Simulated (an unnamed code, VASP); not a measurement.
# Cross-check of InSe between VASP and the unnamed code, part 2 of 2

Aim: how closely do two programs agree when they are given the same cell, functional and k mesh? The cell is taken from a series of VASP runs on this material, whose earlier steps may have relaxed, scaled or displaced it; both programs get it as it stands.

VASP 6.6.1 and the unnamed code.

So far: The structure; VASP: relaxation of cell and atoms, PBEsol.

**3. The unnamed code: relaxation of cell and atoms, PBEsol**

Level of this step: the unnamed code beside VASP: Kohn-Sham DFT, plane waves, PBEsol (unnamed code).

The unnamed code runs on its default PAW (the set named soft_2) files.

The same cell, functional, mesh and smearing now go to the unnamed code, which takes its cutoff from its data sets.

The input, input.yaml:

```yaml
crystal:
  lattice:
    - [2.0, 1.1547005384, 8.3166666667]
    - [-2.0, 1.1547005384, 8.3166666667]
    - [0.0, -2.3094010768, 8.3166666667]
  atoms:
    - { symbol: In, position: [0.8878, 0.8878, 0.8878] }
    - { symbol: In, position: [0.0, 0.0, 0.0] }
    - { symbol: Se, position: [0.17, 0.17, 0.17] }
    - { symbol: Se, position: [0.3845, 0.3845, 0.3845] }
hamiltonian:
  xc: pbesol
  pseudopotentials: { kind: paw }
kpoints:
  mp_grid: { grid: [10, 10, 10] }
scf:
  occupations: { method: gaussian, width: 0.03 }
relax:
  f_tol: 0.01
  max_steps: 60
  cell: { stress_tol: 0.05 }
output:
  forces: true
  stress: true
```

Started as:

```console
dft run input.yaml --threads 4 --pin off --max-ram 9216MiB --backend cpu --events-out ev --progress --plain --runs-dir out
```

Numbers of over 12 decimals in the logs are rounded to 6 here.

What it wrote:

```text
basis.fft_grid_basis auto: the FFT boxes are laid along the combinations [[1, 0, -1], [0, 1, -1], [0, 0, 1]] of the cell's own vectors, 4.000, 4.000 and 8.631 Å long. The dense box has 27×27×60 points. Along the cell's own vectors, as sized, it would have 60×60×60, 4.94 times as many. Of the 6 symmetry operations that the crystal satisfies within crystal.symmetry.tolerance (time reversal apart; of a slab, those that  [...]
Engine: dft, aarch64-unknown-linux-gnu
Pseudopotentials: kind: paw
Pseudopotential: In, paw, valence charge 13, recommended cutoff 420 eV (normal), In.paw
Pseudopotential: Se, paw, valence charge 16, recommended cutoff 420 eV (normal), Se.paw
Functional definition: PBEsol
  exchange = pbesol_x
  correlation = pbesol_c
Crystal: 4 atoms, lattice volume = 115.239 Å³
Basis set: ecut = 420 eV, 2283 PW (Γ), FFT grids on a1−a3, a2−a3, a3, exchange–correlation on 54×54×120 points (8 copies of the dense FFT grid, shifted against one another)
Bands: 35, of which v1, the nominal top of the filled ones, is band 29 counted from 1 (28 counted from 0)
Symmetry: 6 space group operations
Space group: R3m (ITA 160), of the structure as read, at distance tolerance 4.9e-5 Å
k-points: 116 of 1000 (time reversal used)
Non-local potential: In, projectors of the file, l = 0: 2, l = 1: 2, l = 2: 2, l = 3: 2
Non-local potential: Se, projectors of the file, l = 0: 2, l = 1: 2, l = 2: 3, l = 3: 1
PAW form: soft (Blöchl's): semilocal exchange-correlation on the pseudo side does not see the compensation charge
PAW frozen core: In, regenerated for the run's functional, and the local potential with it (the file was generated under x = pbe(κ = 0.804, μ = 0.219515), c = pbe(β = 0.066725))
PAW frozen core: Se, regenerated for the run's functional, and the local potential with it (the file was generated under x = pbe(κ = 0.804, μ = 0.219515), c = pbe(β = 0.066725))
PAW one-centre angular grid: In, 590 points (default); XC on 64 Gauss nodes
PAW one-centre angular grid: Se, 590 points (default); XC on 64 Gauss nodes
Initial density: superposition of atomic densities (neutral atoms: chi_scale 0, normalization atom), corrected by the library's trained network
Initial wavefunctions: pseudopotential atomic-orbital guess
Functional: x = pbesol(κ = 0.804, μ = 0.123457), c = pbesol(β = 0.046)
SCF iter   1: F=—  HF=-21901.168036 eV  |F-HF|=—  |Δ(HF+E_count)|=         —  Δρ=4.22e-3  dr2=4.51e-2  ethr=1.77e-3  ⟨swp⟩=6.8  Hψ=17425  notcnv=0
preconditioner: auto → Resta (q_TF=auto, 2.433 Å⁻¹)  ε∞=3.4  [insulator: Δε(μ)=0.283 eV  Ē_g=13.874 eV  σ=0.030 eV  W_gap=1.00  n_scr=30 (ndim 8)  ℏωp=21.3 eV  f_vac=0.077  D(μ)=0.00/eV (n_scr^D=0)  ε∞_Penn≈3.4]
SCF iter   2: F=—  HF=-21901.156603 eV  |F-HF|=—  |Δ(HF+E_count)|=   1.14e-2  Δρ=1.54e-3  dr2=2.90e-3  ethr=7.78e-5  ⟨swp⟩=2.8  Hψ=5787  notcnv=0  defer=133
SCF iter   3: F=—  HF=-21901.156198 eV  |F-HF|=—  |Δ(HF+E_count)|=   4.05e-4  Δρ=6.55e-4  dr2=6.06e-4  ethr=5.00e-6  ⟨swp⟩=2.0  Hψ=5682  notcnv=0  defer=133
SCF iter   4: F=—  HF=-21901.156264 eV  |F-HF|=—  |Δ(HF+E_count)|=   6.57e-5  Δρ=1.95e-4  dr2=5.42e-5  ethr=1.05e-6  ⟨swp⟩=2.0  Hψ=4734  notcnv=0  defer=133
SCF iter   5: F=—  HF=-21901.156294 eV  |F-HF|=—  |Δ(HF+E_count)|=   3.03e-5  Δρ=4.12e-5  dr2=2.29e-6  ethr=9.35e-8  ⟨swp⟩=2.0  Hψ=4968  notcnv=0  defer=133
SCF iter   6: F=—  HF=-21901.156297 eV  |F-HF|=—  |Δ(HF+E_count)|=   2.96e-6  Δρ=9.13e-6  dr2=1.27e-7  ethr=3.94e-9  ⟨swp⟩=2.0  Hψ=5160  notcnv=0  defer=133
SCF iter   7: F=-21901.156297 eV  HF=-21901.156297 eV  |F-HF|=4.54e-9  |Δ(HF+E_count)|=   1.63e-7  Δρ=3.13e-6  dr2=1.29e-8  ethr=1.72e-10  ⟨swp⟩=4.0  Hψ=13265  notcnv=0
SCF 1 converged in 7 iterations: F = -21901.156297 eV  dr2 = 1.29e-8
  greatest PAW one-centre occupation: 1.000 electrons in one spin orbital (limit 2), on the Se atom at site 2 (counted from 0), in its partial waves of l = 2
relax step   1: F+E_penalty+E_count = -21901.15629707 eV  Δ(F+E_penalty+E_count) = +0.000e0 eV  max|allowed force component| = 1.557e-1 eV/Å  Δτ_max = 0.0000 Å  P = +0.240 GPa  Ω = 115.239 Å³  (7 SCF iters, dr2 threshold 1.00e-7 eV, accepted)
[...]
relax step   2: F+E_penalty+E_count = -21901.13926238 eV  Δ(F+E_penalty+E_count) = +1.703e-2 eV  max|allowed force component| = 4.547e-1 eV/Å  Δτ_max = 0.0896 Å  P = +0.389 GPa  Ω = 117.876 Å³  energy of the carried Pulay correction = -4.603e-4 eV  (7 SCF iters, dr2 threshold 4.00e-7 eV, rejected (line search))
[...]
relax step   3: F+E_penalty+E_count = -21901.15994221 eV  Δ(F+E_penalty+E_count) = -3.645e-3 eV  max|allowed force component| = 6.897e-3 eV/Å  Δτ_max = 0.0338 Å  P = -0.043 GPa  Ω = 116.972 Å³  energy of the carried Pulay correction = -3.043e-4 eV  (10 SCF iters, accepted)
[...]
relax step   4: F+E_penalty+E_count = -21901.16008815 eV  Δ(F+E_penalty+E_count) = -1.459e-4 eV  max|allowed force component| = 2.441e-3 eV/Å  Δτ_max = 0.0069 Å  P = +0.007 GPa  Ω = 117.099 Å³  energy of the carried Pulay correction = -3.265e-4 eV  (6 SCF iters, dr2 threshold 1.39e-8 eV, accepted)
[...]
relax step   5: F+E_penalty+E_count = -21901.16011669 eV  Δ(F+E_penalty+E_count) = -2.854e-5 eV  max|allowed force component| = 9.694e-3 eV/Å  Δτ_max = 0.0036 Å  P = -0.006 GPa  Ω = 117.214 Å³  energy of the carried Pulay correction = -3.464e-4 eV  (5 SCF iters, dr2 threshold 1.08e-8 eV, accepted)
[...]
relax step   6: F+E_penalty+E_count = -21901.16045991 eV  Δ(F+E_penalty+E_count) = -3.432e-4 eV  max|allowed force component| = 9.753e-3 eV/Å  Δτ_max = 0.0000 Å  P = -0.007 GPa  Ω = 117.214 Å³  stress off target by 2.59e-2 GPa  SCF on the basis re-selected at this cell (its energy is not comparable with the rows above)  (7 SCF iters)
basis re-selected at this cell: Δ(F+E_penalty+E_count) = -3.432e-4 eV, ΔP = -0.001 GPa vs the last step (what re-selecting the basis moved, of the pressure what is left beyond the Pulay correction that the steps carried, after the strain that the cell walked since its last selection, with what the two solves' SCF thresholds leave and, on support functions, any second-order correction that the steps lacked; it is no m [...]
SCF converged after 7 iterations
Free energy (F): -21901.160460 eV
Harris-Foulkes:  -21901.160460 eV  (|F-HF|=2.18e-11)
Internal energy: -21901.160460 eV  (E = F + TS)
E sigma→0 (E₀):  -21901.160460 eV
Fermi energy:    7.280019 eV
--- Per-component energies (eV) ---
  E_band       = -922.618142
  E_kinetic    = 723.092598
  E_local      = -7921.008492  (includes V_loc(G=0)·N_el)
  E_nonlocal   = -448.438320
  E_hartree    = 3644.625558
  E_xc         = -632.900737
  E_vxc        = -394.995486  (∫ρ·V_xc dr)
  E_paw        = -11904.097865  (= ΣΔE_a)
  E_vpaw       = -170.518500  (= ΣTr[D̂ρ^β])
  E_aug_tail   = -0.001159  (compensation charges beyond the density's cutoff)
  E_ewald      = -5364.920747
  E_core_change = 2.488706  (= ΣΔE_core)
  E_smearing   = -0.000000  (= −TS)
  E_closure    = 0.000000  (closes the sum)
  Σ components = -21901.160460   (vs F -21901.160460, Δ=0.00e0)
--- Forces (eV/Å), atoms counted from 1 ---
  atom   1  In    -0.00000000    -0.00000000    -0.00764081
  atom   2  In     0.00000000    -0.00000000     0.00812775
  atom   3  Se     0.00000000     0.00000000     0.00926548
  atom   4  Se     0.00000000     0.00000000    -0.00975261
  max |Σ_I F_I| component: 1.91e-7 eV/Å
--- Stress (GPa, compression-positive) ---
        0.002908       0.000000       0.000000
        0.000000       0.002908       0.000000
        0.000000      -0.000000      -0.025932
  P = ⅓ Tr σ = -0.0067 GPa (-0.067 kbar)
--- Relaxed structure (5 steps of the walk, 4 accepted, 1 SCFs on fresh bases) ---
  F+E_penalty+E_count = -21901.16045991 eV   max|allowed force component| = 9.753e-3 eV/Å   (the final SCF, on the basis selected at the relaxed cell)
  cell:  # Å, volume = 117.2143 Å³
    - [2.003746, 1.156863, 8.427611]
    - [-2.003746, 1.156863, 8.427611]
    - [4.522175373972096e-18, -2.313727, 8.427611]
  atoms:
    - { symbol: In, position: [0.888994, 0.888994, 0.888994] }
    - { symbol: In, position: [-0.00118682, -0.00118682, -0.00118682] }
    - { symbol: Se, position: [0.171744, 0.171744, 0.171744] }
    - { symbol: Se, position: [0.382749, 0.382749, 0.382749] }
```

Wall time 67 s (4 threads of Arm Neoverse V1, shared host); peak memory 0.72 GiB; 4.3 min of CPU time.

**4. Comparison**

Known differences besides the potentials themselves: both relaxations stop at a tolerance, which leaves soft axes loose, and VASP keeps its plane-wave basis; the data sets hold 58 valence electrons in the unnamed code (default PAW (the set named soft_2) files) and 38 in VASP; the cutoff is 420 eV in the unnamed code and 450 eV in VASP; the unnamed code makes its cores anew for this functional, VASP keeps those of its PBE data sets; VASP leaves aspherical gradient terms in its spheres out (LASPH is not set), the unnamed code keeps them; the unnamed code adds a Pulay correction to the stress that steers its cell, VASP none. Total energies have different zeros and are not compared.

The two programs side by side:

```tsv
quantity	unnamed code	VASP	difference
volume (Å³)	117.21	117.38	-0.14 %
edge a after relaxation, in the typed setting (Å)	8.739	8.738	+0.02 %
```

The walks stopped with -0.01 GPa left in the unnamed code and 0.00 GPa in VASP; each walk ends within a tolerance, so the volume difference is uncertain by about these residues over the bulk modulus, most in soft cells.

**5. Summary of results**

```json
{
 "difference in volume (relaxation of cell and atoms, PBEsol)": "-0.14 %"
}
```

The difference in volume is -0.14 % (relaxation of cell and atoms, PBEsol), within the 1.2 % picked in this series as the mark of a large difference, as far as the stopping tolerances let one tell. How closely two codes agree says nothing of how well the functional describes the real material.

[Lines on the potential files, build, host, timing and source positions are cut from VASP's logs without a mark.]

[Logs are printed without paths, hosts, clocks, repeated set-up lines and the standing remarks that a program may print on its own settings, such as how far it seeks lower states.]

[Hosts, paths, dates, database ids (printed as entryN), source tags and the programs' standing remarks are cut or masked in the printed files.]
